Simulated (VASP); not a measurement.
# BeAu: cell size against the level of theory, part 2 of 3

Aim: relax BeAu at several levels and hold each cell against experiment. The start is a cell from a database of measured crystal structures.

VASP 6.6.1, plane waves and PAW; the level of theory is named at each step.

Still holding for the runs below: The k-mesh is coarse for a metal.

So far. Step 2 (Relaxation with LDA): It ends with a largest force of 0.005 eV/Å and a pressure of -0.07 GPa. The volume lies -2.5 % from that of the database's start, which holds the thermal and zero-point expansion of its experiment. The conventional cell has a = 4.629 Å.

The database entry behind the starting cell is an old determination (1947), so it need not match the best structure at ambient conditions.

### Step 3. Relaxation with PBEsol

This step: PBEsol; plane waves and PAW (Be, Au) (VASP 6.6.1).

PBEsol restores the gradient expansion of exchange and is tuned for the cells of solids.

Input file INCAR:

```
SYSTEM = BeAu
PREC = Accurate
ENCUT = 520
EDIFF = 1E-06
NELM = 100
ISMEAR = -1
SIGMA = 0.05
LREAL = .FALSE.
ALGO = Normal
GGA = PS
NBANDS = 34
LASPH = .TRUE.
LORBIT = 11
LWAVE = .FALSE.
LCHARG = .FALSE.
KPAR = 8
IBRION = 2
NSW = 60
ISIF = 3
EDIFFG = -0.01
```

Input file POSCAR:

```
BeAu
1.0
    4.6680000000      0.0000000000      0.0000000000
    0.0000000000      4.6680000000      0.0000000000
    0.0000000000      0.0000000000      4.6680000000
Be Au
4 4
Direct
    0.8440000000      0.8440000000      0.8440000000
    0.6560000000      0.1560000000      0.3440000000
    0.3440000000      0.6560000000      0.1560000000
    0.1560000000      0.3440000000      0.6560000000
    0.1500000000      0.1500000000      0.1500000000
    0.3500000000      0.8500000000      0.6500000000
    0.6500000000      0.3500000000      0.8500000000
    0.8500000000      0.6500000000      0.3500000000
```

Input file KPOINTS:

```
Automatic mesh
0
Gamma
5 5 5
0 0 0
```

The projector-augmented-wave data sets are Be and Au (PBE family, release 64).

On the command line:

```bash
mpirun -np 8 vasp_std
```

Log:

```text
[banner, memory and clock lines left out]
running    8 mpi-ranks, on    1 nodes
 distrk:  each k-point on    1 cores,    8 groups
 distr:  one band on    1 cores,    1 groups

 POSCAR found type information on POSCAR BeAu
 POSCAR found :  2 types and       8 ions
 [... a notice as in an earlier step ...]

 [... a notice as in an earlier step ...]

 LDA part: xc-table for (Slater+PW92), standard interpolation
 POSCAR, INCAR and KPOINTS ok, starting setup
 FFT: planning ... GRIDC
 FFT: planning ... GRID_SOFT
 FFT: planning ... GRID
 WAVECAR not read
 entering main loop
       N       E                     dE             d eps       ncg     rms          rms(c)
DAV:   1     0.276601263396E+03    0.27660E+03   -0.25348E+04   748   0.144E+03
DAV:   2    -0.270620631467E+02   -0.30366E+03   -0.29104E+03   792   0.302E+02
DAV:   3    -0.385326711883E+02   -0.11471E+02   -0.11202E+02   934   0.618E+01
DAV:   4    -0.387253521001E+02   -0.19268E+00   -0.19213E+00   904   0.892E+00
DAV:   5    -0.387287699875E+02   -0.34179E-02   -0.34138E-02   952   0.113E+00    0.216E+01
DAV:   6    -0.335108896242E+02    0.52179E+01   -0.22586E+01   874   0.317E+01    0.117E+01
DAV:   7    -0.334179496899E+02    0.92940E-01   -0.74749E-01   848   0.555E+00    0.616E+00
DAV:   8    -0.333536865035E+02    0.64263E-01   -0.26501E-02   904   0.845E-01    0.586E-01
DAV:   9    -0.333516328645E+02    0.20536E-02   -0.50797E-03   912   0.500E-01    0.112E-01
DAV:  10    -0.333516809171E+02   -0.48053E-04   -0.25165E-04   906   0.882E-02    0.801E-02
DAV:  11    -0.333516659133E+02    0.15004E-04   -0.12796E-05   888   0.249E-02    0.715E-03
DAV:  12    -0.333516660176E+02   -0.10430E-06   -0.11346E-06   580   0.570E-03
   1 F= -.33351666E+02 E0= -.33339800E+02  d E =-.333517E+02
 curvature:   0.00 expect dE= 0.000E+00 dE for cont linesearch  0.000E+00
 trial: gam= 0.00000 g(F)=  0.187E-02 g(S)=  0.638E-02 ort = 0.000E+00 (trialstep = 0.100E+01)
 search vector abs. value=  0.825E-02
 bond charge predicted
       N       E                     dE             d eps       ncg     rms          rms(c)
DAV:   1    -0.334259289243E+02   -0.74263E-01   -0.14409E+00   768   0.797E+00    0.163E+00
DAV:   2    -0.333547882564E+02    0.71141E-01   -0.26761E-01   766   0.379E+00    0.607E-01
DAV:   3    -0.333543374514E+02    0.45081E-03   -0.69142E-03   856   0.455E-01    0.390E-01
DAV:   4    -0.333539644845E+02    0.37297E-03   -0.20407E-03   844   0.175E-01    0.330E-02
DAV:   5    -0.333539183849E+02    0.46100E-04   -0.16711E-04   904   0.898E-02    0.189E-02
DAV:   6    -0.333539181531E+02    0.23178E-06   -0.20463E-05   858   0.236E-02    0.510E-03
DAV:   7    -0.333539175997E+02    0.55341E-06   -0.91381E-07   546   0.598E-03
   2 F= -.33353918E+02 E0= -.33341945E+02  d E =-.225158E-02
[...]
3 F= -.33354517E+02 E0= -.33342577E+02  d E =-.285053E-02
[...]
4 F= -.33356420E+02 E0= -.33344434E+02  d E =-.190383E-02
[...]
5 F= -.33358945E+02 E0= -.33346828E+02  d E =-.442835E-02
[...]
6 F= -.33359046E+02 E0= -.33346943E+02  d E =-.101296E-03
[...]
7 F= -.33359046E+02 E0= -.33346943E+02  d E =-.101421E-03
 curvature:  -0.65 expect dE=-0.127E-03 dE for cont linesearch -0.580E-06
 trial: gam= 1.36849 g(F)=  0.453E-04 g(S)=  0.150E-03 ort =-0.116E-04 (trialstep = 0.505E+00)
 search vector abs. value=  0.446E-03
 bond charge predicted
       N       E                     dE             d eps       ncg     rms          rms(c)
DAV:   1    -0.333591410443E+02   -0.94223E-04   -0.13337E-02   750   0.524E-01    0.350E-02
DAV:   2    -0.333591202680E+02    0.20776E-04   -0.22401E-04   952   0.103E-01    0.132E-02
DAV:   3    -0.333591189481E+02    0.13199E-05   -0.63291E-06   866   0.151E-02    0.758E-03
DAV:   4    -0.333591187697E+02    0.17847E-06   -0.27954E-06   626   0.786E-03
   8 F= -.33359119E+02 E0= -.33347020E+02  d E =-.724487E-04
 trial-energy change:   -0.000072  1 .order   -0.000074   -0.000091   -0.000057
 step:   1.3811(harm=  1.3811)  dis= 0.00144  next Energy=   -33.359170 (dE=-0.124E-03)
 reached required accuracy - stopping structural energy minimisation
```

It took 64 s on 8 MPI ranks of AMD EPYC 7R43, shared host; peak memory 1.8 GiB; 6.8 min of CPU time.

From OUTCAR (step 3):

```text
 Found     11 irreducible k-points:

   NELECT =      52.0000    total number of electrons

 E-fermi :   8.9798

 k-point     1 :       0.0000    0.0000    0.0000
  band No.  band energies     occupation
    ...
     23       6.6775      2.00000
     24       6.6775      2.00000
     25       8.6101      1.99877
     26       8.6101      1.99877
     27       8.6101      1.99877
     28      13.4105      0.00000
     29      13.4105      0.00000
     30      13.7229      0.00000
     31      13.7229      0.00000
     32      13.7229      0.00000
    ...

 k-point     2 :       0.2000    0.0000    0.0000
  band No.  band energies     occupation
    ...
     22       5.6526      2.00000
     23       6.7421      2.00000
     24       7.3628      2.00000
     25       8.2019      2.00000
     26       8.4306      1.99997
     27      10.3423      0.00000
     28      12.2187      0.00000
     29      12.2642      0.00000
     30      12.5327      0.00000
     31      13.0421      0.00000
    ...

  Total       -0.0681539     -0.0681539     -0.0681539      0.0000000      0.0000000      0.0000000
  in kB       -1.0801608     -1.0801608     -1.0801608      0.0000000      0.0000000      0.0000000
  external PRESSURE =      -1.0801608 kB  Pullay stress =       0.0000000 kB

  energy-cutoff  :      520.00
  volume of cell :      101.09
      direct lattice vectors                 reciprocal lattice vectors
     4.658409166  0.000000000 -0.000000000     0.214665557 -0.000000000 -0.000000000
     0.000000000  4.658409166  0.000000000    -0.000000000  0.214665557 -0.000000000
     0.000000000  0.000000000  4.658409166     0.000000000 -0.000000000  0.214665557

 POSITION                                       TOTAL-FORCE (eV/Angst)
 -----------------------------------------------------------------------------------
      3.93922      3.93922      3.93922        -0.002899     -0.002899     -0.002899
      3.04839      0.71919      1.61002         0.002899      0.002899     -0.002899
      1.61002      3.04839      0.71919        -0.002899      0.002899      0.002899
      0.71919      1.61002      3.04839         0.002899     -0.002899      0.002899
      0.71175      0.71175      0.71175         0.004859      0.004859      0.004859
      1.61745      3.94666      3.04096        -0.004859     -0.004859      0.004859
      3.04096      1.61745      3.94666         0.004859     -0.004859     -0.004859
      3.94666      3.04096      1.61745        -0.004859      0.004859     -0.004859
 -----------------------------------------------------------------------------------
    total drift:                                0.000000     -0.000000     -0.000000

  FREE ENERGIE OF THE ION-ELECTRON SYSTEM (eV)
  ---------------------------------------------------
  free  energy   TOTEN  =       -33.3591187697 eV

  energy  without entropy=      -33.3349214299  energy(sigma->0) =      -33.34702010

 total charge
# of ion       s       p       d       tot
------------------------------------------
    1        0.363   0.546   0.000   0.909
    2        0.363   0.546   0.000   0.909
    3        0.363   0.546   0.000   0.909
    4        0.363   0.546   0.000   0.909
    5        0.649   0.571   8.629   9.850
    6        0.649   0.571   8.629   9.850
    7        0.649   0.571   8.629   9.850
    8        0.649   0.571   8.629   9.850
--------------------------------------------------
tot          4.051   4.470  34.518  43.039

[... 9 parts as in an earlier step ...]

[... 5 further parts left out ...]
```

CONTCAR:

```
BeAu
   1.00000000000000
     4.6584091658747990    0.0000000000000000   -0.0000000000000000
     0.0000000000000000    4.6584091658747990    0.0000000000000000
     0.0000000000000000    0.0000000000000000    4.6584091658747990
  Be              Au
     4     4
Direct
     0.8456154141835833    0.8456154141835833    0.8456154141835833
     0.6543845858164167    0.1543845858164167    0.3456154141835832
     0.3456154141835832    0.6543845858164167    0.1543845858164167
     0.1543845858164167    0.3456154141835832    0.6543845858164167
     0.1527883474861129    0.1527883474861129    0.1527883474861129
     0.3472116525138871    0.8472116525138872    0.6527883474861128
     0.6527883474861128    0.3472116525138871    0.8472116525138872
     0.8472116525138872    0.6527883474861128    0.3472116525138871
```

The PAW data sets were made with PBE, which is usual practice but a small mismatch for other functionals.

Step by step:

```csv
step,energy less that of the first step (eV),largest force (eV/Å),pressure (GPa),volume (Å³)
1,0.0000,0.0765,-0.94,101.72
2,-0.0023,0.0788,0.83,100.63
3,-0.0029,0.0785,0.28,100.97
4,-0.0048,0.0627,0.21,100.97
5,-0.0073,0.0189,0.08,100.98
6,-0.0074,0.0106,-0.12,101.12
7,-0.0074,0.0109,-0.14,101.11
8,-0.0075,0.0084,-0.11,101.09
```

```csv
"conventional cell, symmetrised",before,after,change
a (Å),4.668,4.658,-0.2 %
b (Å),4.668,4.658,-0.2 %
c (Å),4.668,4.658,-0.2 %
volume (Å³/atom),12.71,12.64,-0.6 %
```

The atoms that moved most (Å, as changes of fractional coordinates times the final cell):

```csv
atom,dx,dy,dz,length
Au6,-0.013,-0.013,0.013,0.022
Au7,0.013,-0.013,-0.013,0.022
Au8,-0.013,0.013,-0.013,0.022
Au5,0.013,0.013,0.013,0.022
Be2,-0.008,-0.008,0.008,0.013
Be3,0.008,-0.008,-0.008,0.013
Be4,-0.008,0.008,-0.008,0.013
Be1,0.008,0.008,0.008,0.013
```

Final coordinates:

```cif
data_structure
_symmetry_space_group_name_H-M 'P 1'
_symmetry_Int_Tables_number 1
_cell_length_a 4.6584
_cell_length_b 4.6584
_cell_length_c 4.6584
_cell_angle_alpha 90.000
_cell_angle_beta 90.000
_cell_angle_gamma 90.000
_cell_volume 101.09
loop_
_atom_site_label
_atom_site_type_symbol
_atom_site_fract_x
_atom_site_fract_y
_atom_site_fract_z
_atom_site_occupancy
Be1 Be 0.84562 0.84562 0.84562 1
Be2 Be 0.65438 0.15438 0.34562 1
Be3 Be 0.34562 0.65438 0.15438 1
Be4 Be 0.15438 0.34562 0.65438 1
Au5 Au 0.15279 0.15279 0.15279 1
Au6 Au 0.34721 0.84721 0.65279 1
Au7 Au 0.65279 0.34721 0.84721 1
Au8 Au 0.84721 0.65279 0.34721 1
```

Numbers from this step:

```
free energy (TOTEN)             : -33.36 eV
energy at zero smearing         : -33.35 eV
Fermi energy                    : 8.980 eV
pressure                        : -0.1080 GPa
SCF cycles over all ionic steps : 50
```

It ends at 12.64 Å³/atom, -0.6 % from the start, with -0.11 GPa left. The conventional cell has a = 4.658 Å.

### Step 4. Relaxation with r2SCAN

This step: r2SCAN; plane waves and PAW (Be, Au) (VASP 6.6.1).

r2SCAN adds the kinetic-energy density, costs more than a GGA and is run with LASPH.

Changes to INCAR since step 3:

```diff
@@ -9,5 +9,5 @@
 ALGO = Normal
-GGA = PS
+METAGGA = R2SCAN
+LASPH = .TRUE.
 NBANDS = 34
-LASPH = .TRUE.
 LORBIT = 11
```

POSCAR is that of step 3.

KPOINTS is that of step 3.

On the command line:

```bash
mpirun -np 8 vasp_std
```

Log:

```text
[banner, memory and clock lines left out]
running    8 mpi-ranks, on    1 nodes
[...]
[... a notice as in an earlier step ...]

 [... a notice as in an earlier step ...]

 LDA part: xc-table for (None), standard interpolation
 POSCAR, INCAR and KPOINTS ok, starting setup
[...]
entering main loop
       N       E                     dE             d eps       ncg     rms          rms(c)
DAV:   1     0.858566738686E+02    0.85857E+02   -0.26255E+04   748   0.149E+03
DAV:   2    -0.228882079330E+03   -0.31474E+03   -0.30180E+03   792   0.312E+02
DAV:   3    -0.240522015704E+03   -0.11640E+02   -0.11377E+02   942   0.635E+01
DAV:   4    -0.240708501790E+03   -0.18649E+00   -0.18605E+00   888   0.891E+00
[...]
DAV:  11    -0.220855293427E+03    0.10878E-03   -0.49510E-04   864   0.147E-01    0.245E-02
DAV:  12    -0.220855292950E+03    0.47746E-06   -0.21704E-05   916   0.245E-02    0.423E-03
DAV:  13    -0.220855293922E+03   -0.97227E-06   -0.70005E-06   824   0.137E-02
   1 F= -.22085529E+03 E0= -.22084400E+03  d E =-.220855E+03
[... from here on, the cycles between the ionic steps are left out ...]
   2 F= -.22085893E+03 E0= -.22084768E+03  d E =-.363602E-02
   3 F= -.22086640E+03 E0= -.22085514E+03  d E =-.111067E-01
   4 F= -.22086793E+03 E0= -.22085662E+03  d E =-.153098E-02
   5 F= -.22087098E+03 E0= -.22085952E+03  d E =-.457966E-02
   6 F= -.22086972E+03 E0= -.22085793E+03  d E =-.331672E-02
   7 F= -.22087169E+03 E0= -.22086011E+03  d E =-.529018E-02
   8 F= -.22087188E+03 E0= -.22086030E+03  d E =-.187945E-03
   9 F= -.22087188E+03 E0= -.22086030E+03  d E =-.193639E-03
  10 F= -.22087199E+03 E0= -.22086041E+03  d E =-.109596E-03
 trial-energy change:   -0.000110  1 .order   -0.000111   -0.000160   -0.000062
 step:   0.9826(harm=  0.9826)  dis= 0.00118  next Energy=  -220.872015 (dE=-0.130E-03)
 reached required accuracy - stopping structural energy minimisation
```

It took 4.7 min on 8 MPI ranks; peak memory 1.9 GiB.

Parts of OUTCAR (step 4):

```text
  Total       -0.0366225     -0.0366225     -0.0366225      0.0000000      0.0000000      0.0000000
  in kB       -0.5696454     -0.5696454     -0.5696454      0.0000000      0.0000000      0.0000000
  external PRESSURE =      -0.5696454 kB  Pullay stress =       0.0000000 kB

 POSITION                                       TOTAL-FORCE (eV/Angst)
 -----------------------------------------------------------------------------------
      3.96469      3.96469      3.96469        -0.003589     -0.003589     -0.003589
      3.06672      0.72292      1.62089         0.003589      0.003589     -0.003589
      1.62089      3.06672      0.72292        -0.003589      0.003589      0.003589
      0.72292      1.62089      3.06672         0.003589     -0.003589      0.003589
      0.71989      0.71989      0.71989         0.001430      0.001430      0.001430
      1.62391      3.96772      3.06369        -0.001430     -0.001430      0.001430
      3.06369      1.62391      3.96772         0.001430     -0.001430     -0.001430
      3.96772      3.06369      1.62391        -0.001430      0.001430     -0.001430
 -----------------------------------------------------------------------------------
    total drift:                               -0.000000     -0.000000     -0.000000

  FREE ENERGIE OF THE ION-ELECTRON SYSTEM (eV)
  ---------------------------------------------------
  free  energy   TOTEN  =      -220.8719940594 eV

  energy  without entropy=     -220.8488305274  energy(sigma->0) =     -220.86041229

[... 2 parts as in an earlier step ...]

[... 2 further parts left out ...]
[key lines of the parts left out:]
E-fermi :   8.7815
```

Relaxation path:

```csv
step,energy less that of the first step (eV),largest force (eV/Å),pressure (GPa),volume (Å³)
1,0.0000,0.1040,2.28,101.72
2,-0.0036,0.0566,-2.03,104.40
3,-0.0111,0.0772,-0.14,103.18
4,-0.0126,0.0674,-0.11,103.14
5,-0.0157,0.0398,-0.03,103.03
6,-0.0144,0.0671,0.22,102.80
7,-0.0164,0.0221,0.06,102.94
8,-0.0166,0.0134,-0.14,103.06
9,-0.0166,0.0122,-0.17,103.07
10,-0.0167,0.0062,-0.06,103.00
```

```csv
"conventional cell, symmetrised",before,after,change
a (Å),4.668,4.688,+0.4 %
b (Å),4.668,4.688,+0.4 %
c (Å),4.668,4.688,+0.4 %
volume (Å³/atom),12.71,12.88,+1.3 %
```

The atoms that moved most (Å, as changes of fractional coordinates times the final cell):

```csv
atom,dx,dy,dz,length
Au5,0.017,0.017,0.017,0.029
Au6,-0.017,-0.017,0.017,0.029
Au7,0.017,-0.017,-0.017,0.029
Au8,-0.017,0.017,-0.017,0.029
Be1,0.008,0.008,0.008,0.014
Be2,-0.008,-0.008,0.008,0.014
Be3,0.008,-0.008,-0.008,0.014
Be4,-0.008,0.008,-0.008,0.014
```

Final coordinates:

```xyz
8
Lattice="4.6876 0.0000 0.0000 0.0000 4.6876 0.0000 0.0000 0.0000 4.6876" Properties=species:S:1:pos:R:3 pbc="T T T"
Be    3.9647    3.9647    3.9647
Be    3.0667    0.7229    1.6209
Be    1.6209    3.0667    0.7229
Be    0.7229    1.6209    3.0667
Au    0.7199    0.7199    0.7199
Au    1.6239    3.9677    3.0637
Au    3.0637    1.6239    3.9677
Au    3.9677    3.0637    1.6239
```

It ends at 12.88 Å³/atom, +1.3 % from the start, with -0.06 GPa left. The conventional cell has a = 4.688 Å.

(Part 2 of 3 ends here.)

[Lines on the potential files, build, host, timing and source positions are cut from VASP's logs without a mark.]

[Logs are printed without paths, hosts, clocks, repeated set-up lines and the standing remarks that a program may print on its own settings, such as how far it seeks lower states.]

[Hosts, paths, dates, database ids (printed as entryN), source tags and the programs' standing remarks are cut or masked in the printed files.]

[A measured line is paired with the nearest computed mode of its activity, which favours agreement.]

[In band tables of VASP the shares of atoms and orbitals are scaled to a sum of 1 inside the atoms' spheres.]
